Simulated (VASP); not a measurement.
# Ge2TeS with revTPSS: from relaxation to properties, part 2 of 2

Aim: relax Ge2TeS, then compute properties on the relaxed cell. The cell is invented: it takes the structure of a Materials Project entry for TePb2S (space group 166 there), with some of its atoms replaced by other elements, volume scaled by an estimate. It may not be a known or stable phase.

VASP 6.6.1; revTPSS; plane waves and PAW (Te, Ge_d, S); invented cell.

So far. Step 2 (Rough relaxation of the start cell): It ends with a largest force of 0.002 eV/Å and a pressure of 0.00 GPa. The relaxed cell has a = 3.950, c = 19.051 Å (conventional setting).

## (3) Full relaxation (revTPSS)

Properties are meant for the cell that this level of theory prefers, so cell and atoms are relaxed first (ISIF = 3) until forces and stress are small; EDIFFG sets the threshold.

Contents of INCAR:

```
SYSTEM = Ge2TeS
PREC = Accurate
ENCUT = 410
EDIFF = 1E-06
NELM = 100
ISMEAR = -1
SIGMA = 0.05
LREAL = .FALSE.
ALGO = Normal
METAGGA = RTPSS
LASPH = .TRUE.
NBANDS = 26
LORBIT = 11
LWAVE = .FALSE.
LCHARG = .FALSE.
KPAR = 2
IBRION = 2
NSW = 60
ISIF = 3
EDIFFG = -0.01
```

Contents of POSCAR:

```
Ge2TeS
1.0
    1.9747618786      1.1401296787      6.3503950990
   -1.9747618786      1.1401296787      6.3503950990
    0.0000000000     -2.2802593574      6.3503950990
Te Ge S
1 2 1
Direct
    0.5000000000      0.5000000000      0.5000000000
    0.7406889961      0.7406889961      0.7406889961
    0.2593110039      0.2593110039      0.2593110039
    0.0000000000      0.0000000000      0.0000000000
```

Contents of KPOINTS:

```
Automatic mesh
0
Gamma
7 7 7
0 0 0
```

Potentials, in the order of the species: Te, Ge_d and S (PBE family, release 64).

Run with:

```console
$ mpirun -np 2 vasp_std
```

The log of the run:

```text
[banner, memory and clock lines left out]
running    2 mpi-ranks, on    1 nodes
 distrk:  each k-point on    1 cores,    2 groups
 distr:  one band on    1 cores,    1 groups

 POSCAR found type information on POSCAR TeGeS
 POSCAR found :  3 types and       4 ions
 [... a notice as in an earlier step ...]

 LDA part: xc-table for (None), standard interpolation
 POSCAR, INCAR and KPOINTS ok, starting setup
 FFT: planning ... GRIDC
 FFT: planning ... GRID_SOFT
 FFT: planning ... GRID
 WAVECAR not read
 entering main loop
       N       E                     dE             d eps       ncg     rms          rms(c)
DAV:   1     0.318140881858E+03    0.31814E+03   -0.17534E+04  2584   0.293E+03
DAV:   2     0.558517140860E+02   -0.26229E+03   -0.25584E+03  2352   0.604E+02
DAV:   3     0.915092685267E+01   -0.46701E+02   -0.45799E+02  2854   0.171E+02
DAV:   4     0.707160396044E+01   -0.20793E+01   -0.20727E+01  2694   0.391E+01
DAV:   5     0.702290457872E+01   -0.48699E-01   -0.48664E-01  3066   0.673E+00    0.115E+01
DAV:   6     0.141475093971E+02    0.71246E+01   -0.19488E+01  2466   0.405E+01    0.451E+00
DAV:   7     0.142686143499E+02    0.12110E+00   -0.10594E+00  2826   0.681E+00    0.315E+00
DAV:   8     0.142676732748E+02   -0.94108E-03   -0.25377E-01  2610   0.242E+00    0.150E+00
DAV:   9     0.142664300264E+02   -0.12432E-02   -0.21975E-02  2830   0.106E+00    0.556E-01
DAV:  10     0.142667433057E+02    0.31328E-03   -0.28230E-03  2970   0.317E-01    0.150E-01
DAV:  11     0.142669125102E+02    0.16920E-03   -0.17716E-03  2650   0.211E-01    0.433E-02
DAV:  12     0.142668744175E+02   -0.38093E-04   -0.16619E-04  2802   0.712E-02    0.634E-02
DAV:  13     0.142668773915E+02    0.29740E-05   -0.69079E-06  2490   0.177E-02    0.314E-02
DAV:  14     0.142668770213E+02   -0.37018E-06   -0.93137E-06  2508   0.210E-02
   1 F= 0.14266877E+02 E0= 0.14267224E+02  d E =0.142669E+02
 curvature:   0.00 expect dE= 0.000E+00 dE for cont linesearch  0.000E+00
 trial: gam= 0.00000 g(F)=  0.161E-03 g(S)=  0.899E-03 ort = 0.000E+00 (trialstep = 0.100E+01)
 search vector abs. value=  0.106E-02
 bond charge predicted
       N       E                     dE             d eps       ncg     rms          rms(c)
DAV:   1     0.142560791641E+02   -0.10798E-01   -0.21579E-01  2858   0.663E+00    0.674E-01
DAV:   2     0.142636424771E+02    0.75633E-02   -0.16885E-02  2864   0.183E+00    0.309E-01
DAV:   3     0.142659285790E+02    0.22861E-02   -0.47582E-03  3082   0.928E-01    0.789E-02
DAV:   4     0.142661067885E+02    0.17821E-03   -0.25758E-04  2688   0.164E-01    0.457E-02
DAV:   5     0.142661528781E+02    0.46090E-04   -0.43979E-05  2488   0.670E-02    0.204E-02
DAV:   6     0.142661620578E+02    0.91797E-05   -0.89833E-06  2866   0.410E-02    0.430E-03
DAV:   7     0.142661645981E+02    0.25403E-05   -0.56425E-07  1320   0.963E-03    0.235E-03
DAV:   8     0.142661659582E+02    0.13600E-05   -0.15539E-07  1270   0.397E-03    0.921E-04
DAV:   9     0.142661663630E+02    0.40480E-06   -0.24944E-08  1248   0.184E-03
   2 F= 0.14266166E+02 E0= 0.14266546E+02  d E =-.710658E-03
 trial-energy change:   -0.000711  1 .order   -0.000553   -0.001060   -0.000046
 step:   1.0233(harm=  1.0456)  dis= 0.00202  next Energy=    14.266166 (dE=-0.711E-03)
 bond charge predicted
       N       E                     dE             d eps       ncg     rms          rms(c)
DAV:   1     0.142661610192E+02   -0.49389E-05   -0.11775E-04  2858   0.157E-01    0.157E-02
DAV:   2     0.142661640701E+02    0.30508E-05   -0.89082E-06  2156   0.428E-02    0.742E-03
DAV:   3     0.142661645009E+02    0.43081E-06   -0.30516E-06  1560   0.231E-02
   3 F= 0.14266165E+02 E0= 0.14266544E+02  d E =-.712520E-03
 curvature:  -0.40 expect dE=-0.117E-03 dE for cont linesearch -0.283E-04
 ZBRENT: accuracy reached
 trial: gam= 0.00000 g(F)=  0.840E-04 g(S)=  0.209E-03 ort =-0.275E-03 (trialstep = 0.100E+01)
 search vector abs. value=  0.293E-03
 bond charge predicted
       N       E                     dE             d eps       ncg     rms          rms(c)
DAV:   1     0.142639887997E+02   -0.21753E-02   -0.59331E-02  2844   0.321E+00    0.315E-01
DAV:   2     0.142655928907E+02    0.16041E-02   -0.39849E-03  2840   0.893E-01    0.144E-01
DAV:   3     0.142661230637E+02    0.53017E-03   -0.10543E-03  3058   0.440E-01    0.368E-02
DAV:   4     0.142661555199E+02    0.32456E-04   -0.63470E-05  2716   0.866E-02    0.229E-02
DAV:   5     0.142661588758E+02    0.33559E-05   -0.97467E-06  2508   0.324E-02    0.944E-03
DAV:   6     0.142661545185E+02   -0.43573E-05   -0.15325E-06  1296   0.178E-02    0.144E-03
DAV:   7     0.142661539148E+02   -0.60366E-06   -0.38762E-07  1228   0.986E-03
   4 F= 0.14266154E+02 E0= 0.14266515E+02  d E =-.105861E-04
 trial-energy change:   -0.000011  1 .order   -0.000105   -0.000295    0.000085
 step:   0.4163(harm=  0.7805)  dis= 0.00059  next Energy=    14.266110 (dE=-0.543E-04)
 bond charge predicted
       N       E                     dE             d eps       ncg     rms          rms(c)
DAV:   1     0.142653980791E+02   -0.75644E-03   -0.20238E-02  2946   0.186E+00    0.185E-01
DAV:   2     0.142659334265E+02    0.53535E-03   -0.13041E-03  2840   0.512E-01    0.845E-02
DAV:   3     0.142661025275E+02    0.16910E-03   -0.35758E-04  3044   0.257E-01    0.216E-02
DAV:   4     0.142661160676E+02    0.13540E-04   -0.20665E-05  2706   0.494E-02    0.134E-02
DAV:   5     0.142661213009E+02    0.52333E-05   -0.31987E-06  2066   0.192E-02    0.557E-03
DAV:   6     0.142661237420E+02    0.24411E-05   -0.52685E-07  1210   0.983E-03    0.871E-04
DAV:   7     0.142661241337E+02    0.39165E-06   -0.20197E-07  1184   0.717E-03
   5 F= 0.14266124E+02 E0= 0.14266496E+02  d E =-.403672E-04
 curvature:   0.64 expect dE= 0.572E-04 dE for cont linesearch  0.833E-05
 ZBRENT: interpolating
 opt :   0.6653  next Energy=    14.266116 (dE=-0.481E-04)
 bond charge predicted
       N       E                     dE             d eps       ncg     rms          rms(c)
DAV:   1     0.142659856743E+02   -0.13807E-03   -0.36284E-03  2906   0.791E-01    0.781E-02
DAV:   2     0.142660891005E+02    0.10343E-03   -0.23812E-04  2842   0.219E-01    0.357E-02
DAV:   3     0.142661249301E+02    0.35830E-04   -0.64540E-05  3054   0.109E-01    0.911E-03
DAV:   4     0.142661265115E+02    0.15814E-05   -0.37206E-06  2174   0.214E-02    0.538E-03
DAV:   5     0.142661259436E+02   -0.56788E-06   -0.71942E-07  1198   0.898E-03
   6 F= 0.14266126E+02 E0= 0.14266493E+02  d E =-.385572E-04
 curvature:  -0.59 expect dE=-0.797E-04 dE for cont linesearch -0.244E-05
 ZBRENT: interpolating
 opt :   0.5756  next Energy=    14.266124 (dE=-0.401E-04)
 bond charge predicted
       N       E                     dE             d eps       ncg     rms          rms(c)
DAV:   1     0.142661077797E+02   -0.18732E-04   -0.46897E-04  2942   0.283E-01    0.284E-02
DAV:   2     0.142661184130E+02    0.10633E-04   -0.30201E-05  2816   0.781E-02    0.130E-02
DAV:   3     0.142661210505E+02    0.26376E-05   -0.82971E-06  2828   0.393E-02    0.323E-03
DAV:   4     0.142661215073E+02    0.45678E-06   -0.43977E-07  1168   0.785E-03
   7 F= 0.14266122E+02 E0= 0.14266491E+02  d E =-.429935E-04
 curvature:  -0.38 expect dE=-0.277E-04 dE for cont linesearch -0.812E-05
 ZBRENT: interpolating
 opt :   0.6379  next Energy=    14.266125 (dE=-0.390E-04)
 bond charge predicted
       N       E                     dE             d eps       ncg     rms          rms(c)
DAV:   1     0.142661129972E+02   -0.80533E-05   -0.22864E-04  2912   0.199E-01    0.199E-02
DAV:   2     0.142661208837E+02    0.78865E-05   -0.15235E-05  2668   0.559E-02    0.915E-03
DAV:   3     0.142661241677E+02    0.32840E-05   -0.41439E-06  2134   0.282E-02    0.212E-03
DAV:   4     0.142661242265E+02    0.58722E-07   -0.41926E-07  1172   0.716E-03
   8 F= 0.14266124E+02 E0= 0.14266492E+02  d E =-.402744E-04
 curvature:  -0.02 expect dE=-0.324E-05 dE for cont linesearch -0.134E-06
 ZBRENT: bisectioning
 opt :   0.6067  next Energy=    14.266123 (dE=-0.417E-04)
 bond charge predicted
       N       E                     dE             d eps       ncg     rms          rms(c)
DAV:   1     0.142661218830E+02   -0.22848E-05   -0.57555E-05  2922   0.100E-01    0.100E-02
DAV:   2     0.142661226616E+02    0.77859E-06   -0.36928E-06  1890   0.280E-02
   9 F= 0.14266123E+02 E0= 0.14266491E+02  d E =-.418393E-04
 curvature:  -0.24 expect dE=-0.443E-04 dE for cont linesearch -0.298E-05
 ZBRENT: bisectioning
 opt :   0.5912  next Energy=    14.266122 (dE=-0.429E-04)
 bond charge predicted
       N       E                     dE             d eps       ncg     rms          rms(c)
DAV:   1     0.142661218875E+02    0.45156E-08   -0.10159E-05  2594   0.379E-02    0.513E-03
DAV:   2     0.142661221155E+02    0.22803E-06   -0.49063E-07  1162   0.112E-02
  10 F= 0.14266122E+02 E0= 0.14266491E+02  d E =-.423853E-04
 curvature:  -0.08 expect dE=-0.802E-05 dE for cont linesearch -0.368E-07
 trial: gam= 0.29707 g(F)=  0.567E-04 g(S)=  0.419E-04 ort = 0.115E-04 (trialstep = 0.922E+00)
 search vector abs. value=  0.131E-03
 bond charge predicted
       N       E                     dE             d eps       ncg     rms          rms(c)
DAV:   1     0.142660269574E+02   -0.94930E-04   -0.22443E-02  2670   0.109E+00    0.578E-02
DAV:   2     0.142660243017E+02   -0.26557E-05   -0.30516E-04  2914   0.221E-01    0.344E-02
DAV:   3     0.142660433876E+02    0.19086E-04   -0.39651E-05  3354   0.103E-01    0.667E-03
DAV:   4     0.142660436834E+02    0.29576E-06   -0.95665E-06  2448   0.312E-02
  11 F= 0.14266044E+02 E0= 0.14266411E+02  d E =-.784321E-04
 trial-energy change:   -0.000078  1 .order   -0.000070   -0.000094   -0.000047
 step:   1.2943(harm=  1.8273)  dis= 0.00206  next Energy=    14.266034 (dE=-0.884E-04)
 bond charge predicted
       N       E                     dE             d eps       ncg     rms          rms(c)
DAV:   1     0.142660194081E+02   -0.23980E-04   -0.36759E-03  2678   0.445E-01    0.237E-02
DAV:   2     0.142660191081E+02   -0.30004E-06   -0.49870E-05  2946   0.889E-02    0.141E-02
DAV:   3     0.142660222206E+02    0.31125E-05   -0.62350E-06  3076   0.418E-02    0.291E-03
DAV:   4     0.142660224437E+02    0.22312E-06   -0.16253E-06  1388   0.135E-02
  12 F= 0.14266022E+02 E0= 0.14266389E+02  d E =-.996719E-04
 curvature:  -0.77 expect dE=-0.140E-04 dE for cont linesearch -0.108E-04
 trial: gam=-0.09417 g(F)=  0.788E-05 g(S)=  0.104E-04 ort = 0.430E-04 (trialstep = 0.996E+00)
 search vector abs. value=  0.113E-04
 reached required accuracy - stopping structural energy minimisation
```

It took 63 min on 2 MPI ranks of AMD EPYC 7R43, shared host; peak memory 0.7 GiB.

Parts of OUTCAR (step 3):

```text
  LATTYP: Found a trigonal (rhomboedric) cell.
 ALAT       =     6.7473771256
 COS(alpha) =     0.8286872450

The static configuration has the point symmetry D_3d.

 Found     44 irreducible k-points:

   k-points           NKPTS =     44   k-points in BZ     NKDIM =     44   number of bands    NBANDS=     26

   dimension x,y,z NGX =    48 NGY =   48 NGZ =   48
   dimension x,y,z NGXF=    96 NGYF=   96 NGZF=   96

   ENCUT  =  410.0 eV  30.13 Ry    5.49 a.u.  11.14 11.14 11.14*2*pi/ulx,y,z

   NELECT =      40.0000    total number of electrons

 E-fermi :   7.3114

 k-point     1 :       0.0000    0.0000    0.0000
  band No.  band energies     occupation
    ...
     16       3.8914      2.00000
     17       4.8295      2.00000
     18       5.8364      2.00000
     19       5.8364      2.00000
     20       7.2933      1.17872
     21       7.4174      0.21420
     22       7.4174      0.21420
     23       7.5007      0.04436
     24      11.4106      0.00000
     25      11.4398      0.00000
    ...

 k-point     2 :       0.1429   -0.0000   -0.0000
  band No.  band energies     occupation
    ...
     16       3.6023      2.00000
     17       4.5833      2.00000
     18       5.3076      2.00000
     19       5.6302      2.00000
     20       5.8547      2.00000
     21       8.1958      0.00000
     22       8.6431      0.00000
     23       9.5081      0.00000
     24      10.3496      0.00000
     25      11.1073      0.00000
    ...

  Total        0.0160690      0.0160690     -0.0186108      0.0000000      0.0000000      0.0000000
  in kB        0.3014900      0.3014902     -0.3491792      0.0000000      0.0000000      0.0000000
  external PRESSURE =       0.0846003 kB  Pullay stress =       0.0000000 kB

  energy-cutoff  :      410.00
  volume of cell :       85.39
      direct lattice vectors                 reciprocal lattice vectors
     1.972878822  1.139042494  6.333385708     0.253436752  0.146321729  0.052631144
    -1.972878822  1.139042494  6.333385708    -0.253436752  0.146321729  0.052631144
     0.000000000 -2.278084989  6.333385708     0.000000000 -0.292643457  0.052631144

 POSITION                                       TOTAL-FORCE (eV/Angst)
 -----------------------------------------------------------------------------------
      0.00000      0.00000      9.50008         0.000000     -0.000000      0.000000
      0.00000      0.00000     14.06829        -0.000000     -0.000000     -0.009036
      0.00000      0.00000      4.93186         0.000000      0.000000      0.009036
      0.00000      0.00000      0.00000        -0.000000     -0.000000      0.000000
 -----------------------------------------------------------------------------------
    total drift:                                0.000000     -0.000000      0.000000

  FREE ENERGIE OF THE ION-ELECTRON SYSTEM (eV)
  ---------------------------------------------------
  free  energy   TOTEN  =        14.2660224437 eV

  energy  without entropy=       14.2667561444  energy(sigma->0) =       14.26638929

 total charge
# of ion       s       p       d       tot
------------------------------------------
    1        1.367   1.987   0.049   3.402
    2        1.347   0.807  10.060  12.214
    3        1.347   0.807  10.060  12.214
    4        1.364   2.283   0.000   3.647
--------------------------------------------------
tot          5.424   5.885  20.168  31.477

[... 2 parts as in an earlier step ...]

[... 7 further parts left out ...]
```

Relaxation path:

```
step  energy less that of the first step (eV)  largest force (eV/Å)  pressure (GPa)  volume (Å³)
   1                                   0.0000                0.0409           -0.29        85.79
   2                                  -0.0007                0.0318            0.03        85.30
   3                                  -0.0007                0.0295            0.14        85.29
   4                                  -0.0007                0.0181           -0.11        85.51
   5                                  -0.0008                0.0264           -0.02        85.38
   6                                  -0.0008                0.0225           -0.08        85.44
   7                                  -0.0008                0.0248           -0.01        85.42
   8                                  -0.0008                0.0225           -0.09        85.43
   9                                  -0.0008                0.0250           -0.11        85.43
  10                                  -0.0008                0.0242           -0.05        85.42
  11                                  -0.0008                0.0130            0.06        85.40
  12                                  -0.0009                0.0090            0.01        85.39
```

| conventional cell, symmetrised | before | after | change |
| --- | --- | --- | --- |
| a (Å) | 3.950 | 3.946 | -0.1 % |
| b (Å) | 3.950 | 3.946 | -0.1 % |
| c (Å) | 19.051 | 19.000 | -0.3 % |
| volume (Å³/atom) | 21.45 | 21.35 | -0.5 % |

The relaxed structure:

```
Te Ge S
1.0
     1.97288    1.13904    6.33339
    -1.97288    1.13904    6.33339
     0.00000   -2.27808    6.33339
Te Ge S
1 2 1
Direct
  0.50000 0.50000 0.50000
  0.74043 0.74043 0.74043
  0.25957 0.25957 0.25957
  0.00000 0.00000 0.00000
```

This step gave:

```yaml
irreducible_k_points: 44
free_energy_toten: 14.27 eV
energy_at_zero_smearing: 14.27 eV
fermi_energy: 7.311 eV
pressure: 0.008460 GPa
scf_cycles_over_all_ionic_steps: 65
gap_on_the_k_mesh: 0.1241 eV
least_direct_gap_on_the_k_mesh: 0.1241 eV
```

It ends with a largest force of 0.009 eV/Å and a pressure of 0.01 GPa.

## (4) Summary of results

- relaxed volume: 21.35 Å³/atom
- relaxed conventional cell a, b, c: 3.946, 3.946, 19.000 Å; angles 90.0, 90.0, 120.0°
- space group after relaxing, within 0.02 Å: R-3m (No. 166)

With revTPSS, Ge2TeS relaxes to 21.35 Å³/atom in space group R-3m (held by the symmetry of the run). Spin-orbit coupling is left out, and with elements this heavy it would split and shift bands near the edges, and it can change the kind of a small gap. No search among competing phases was made. All values are for a static lattice at zero temperature.

[Lines on the potential files, build, host, timing and source positions are cut from VASP's logs without a mark.]

[Logs are printed without paths, hosts, clocks, repeated set-up lines and the standing remarks that a program may print on its own settings, such as how far it seeks lower states.]

[Hosts, paths, dates, database ids (printed as entryN), source tags and the programs' standing remarks are cut or masked in the printed files.]

[A measured line is paired with the nearest computed mode of its activity, which favours agreement.]

[In band tables of VASP the shares of atoms and orbitals are scaled to a sum of 1 inside the atoms' spheres.]
